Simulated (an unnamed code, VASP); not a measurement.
**One calculation of EuMg2Fe, two programs**

The input INCAR:

```
ALGO     = Normal         # electronic algorithm
EDIFF    = 1E-7           # SCF threshold, eV
ENCUT    = 520            # plane-wave cutoff, eV
GGA      = PE             # functional
ISIF     = 2              # what is computed and relaxed
ISMEAR   = -1             # smearing method
ISPIN    = 2              # spin polarisation
LASPH    = True           # aspherical terms in the spheres
LCHARG   = False          # write CHGCAR
LMAXMIX  = 6              # l up to which the mixer works
LORBIT   = 11             # projections on sites
LREAL    = False          # projectors in reciprocal space
LWAVE    = False          # write WAVECAR
MAGMOM   = 7 3 0 0        # initial moments
NBANDS   = 26             # bands
NELM     = 120            # most SCF steps
PREC     = Accurate       # precision mode
SIGMA    = 0.05           # smearing width, eV
```

The input KPOINTS:

```
k-points
0
Gamma
  6 6 5
```

Contents of POSCAR:

```
EuMg2Fe
1.0
    4.8738313003      0.0000000000      0.0000000000
   -2.4369156502      4.2208617199      0.0000000000
    0.0000000000      0.0000000000      5.1718674287
Eu Fe Mg
1 1 2
Direct
    0.0000000000      0.0000000000      0.5000000000
    0.0000000000      0.0000000000      0.0000000000
    0.3333333333      0.6666666667      0.0215600000
    0.6666666667      0.3333333333      0.9784400000
```

input.yaml

```yaml
crystal:
  lattice:
    - [4.8738313003, 0.0, 0.0]
    - [-2.4369156502, 4.2208617199, 0.0]
    - [0.0, 0.0, 5.1718674287]
  atoms:
    - { symbol: Eu, position: [0.0, 0.0, 0.5], spin: 7.0 }
    - { symbol: Fe, position: [0.0, 0.0, 0.0], spin: 3.0 }
    - { symbol: Mg, position: [0.3333333333, 0.6666666667, 0.02156] }
    - { symbol: Mg, position: [0.6666666667, 0.3333333333, 0.97844] }
hamiltonian:
  xc: pbe
  pseudopotentials: { kind: paw }
magnetization:
  spin_polarized: true
kpoints:
  mp_grid: { grid: [6, 6, 5] }
scf:
  occupations: { method: fermi_dirac, width: 0.05 }
output:
  forces: true
  stress: true
  eigenvalues: true
```

Change from the starting cell: volume scaled by 1.02.

Alike in both runs: task single point; functional PBE; k mesh 6 × 6 × 5; occupations fermi-dirac, width 0.05 eV; collinear spin, ferromagnetic start.

|  | VASP | unnamed code |
| --- | --- | --- |
| version | VASP 6.6.1 | unnamed code |
| potentials or method | VASP PAW PBE potentials, release 64 (Eu, Fe, Mg) | unnamed-code PAW |
| plane-wave cutoff (eV) | 520 | 420 |
| valence electrons in the cell | 29 | 53 |

|  | VASP | unnamed code | unnamed code less VASP |
| --- | --- | --- | --- |
| gap on the k mesh at the Fermi level (eV) | none | none | - |
| pressure (GPa) | -1.2 | -0.8 | +0.39 |
| largest component of the traceless stress (GPa) | 0.13 | 1.08 | +0.955 |
| rms of the force components (eV/Å) | 0.023 | 0.021 | -0.0019 |
| net moment per atom (μB) | 2.06 | 1.30 | -0.762 |
| size of the moment on the site where the two differ most (μB) | 1.44 | 2.08 | +0.641 |

The net moments differ so much that the two runs ended in different magnetic states, which moves the other rows too. Site moments also hang on the region over which each program counts them. Atom by atom the forces differ by 0.002 eV/Å (rms over components). A gap of «none» marks a metal or a gap that the smearing closes. The two sets of potentials don't hold the same shells in valence.

Caveats: spin-orbit coupling is left out, which moves the levels of the heavy elements; without U or exact exchange the f levels are misplaced, which can close gaps and shift moments and volumes; the starting moments weren't kept (unnamed code). The state reached can hang on the start; a lower one may exist.

Run times:

- unnamed code: 8 s of wall time on 2 threads of an AMD EPYC 9R45 (Zen 5), started by `dft run input.yaml --threads 2 --pin off --max-ram 5120MiB --backend cpu --events-out ev --progress --plain --runs-dir out`.

Each time is that of a single run on a shared host, so it is rough. A run may also have computed things that aren't shown. The unnamed code was a development build. These times show the scale of the cost.
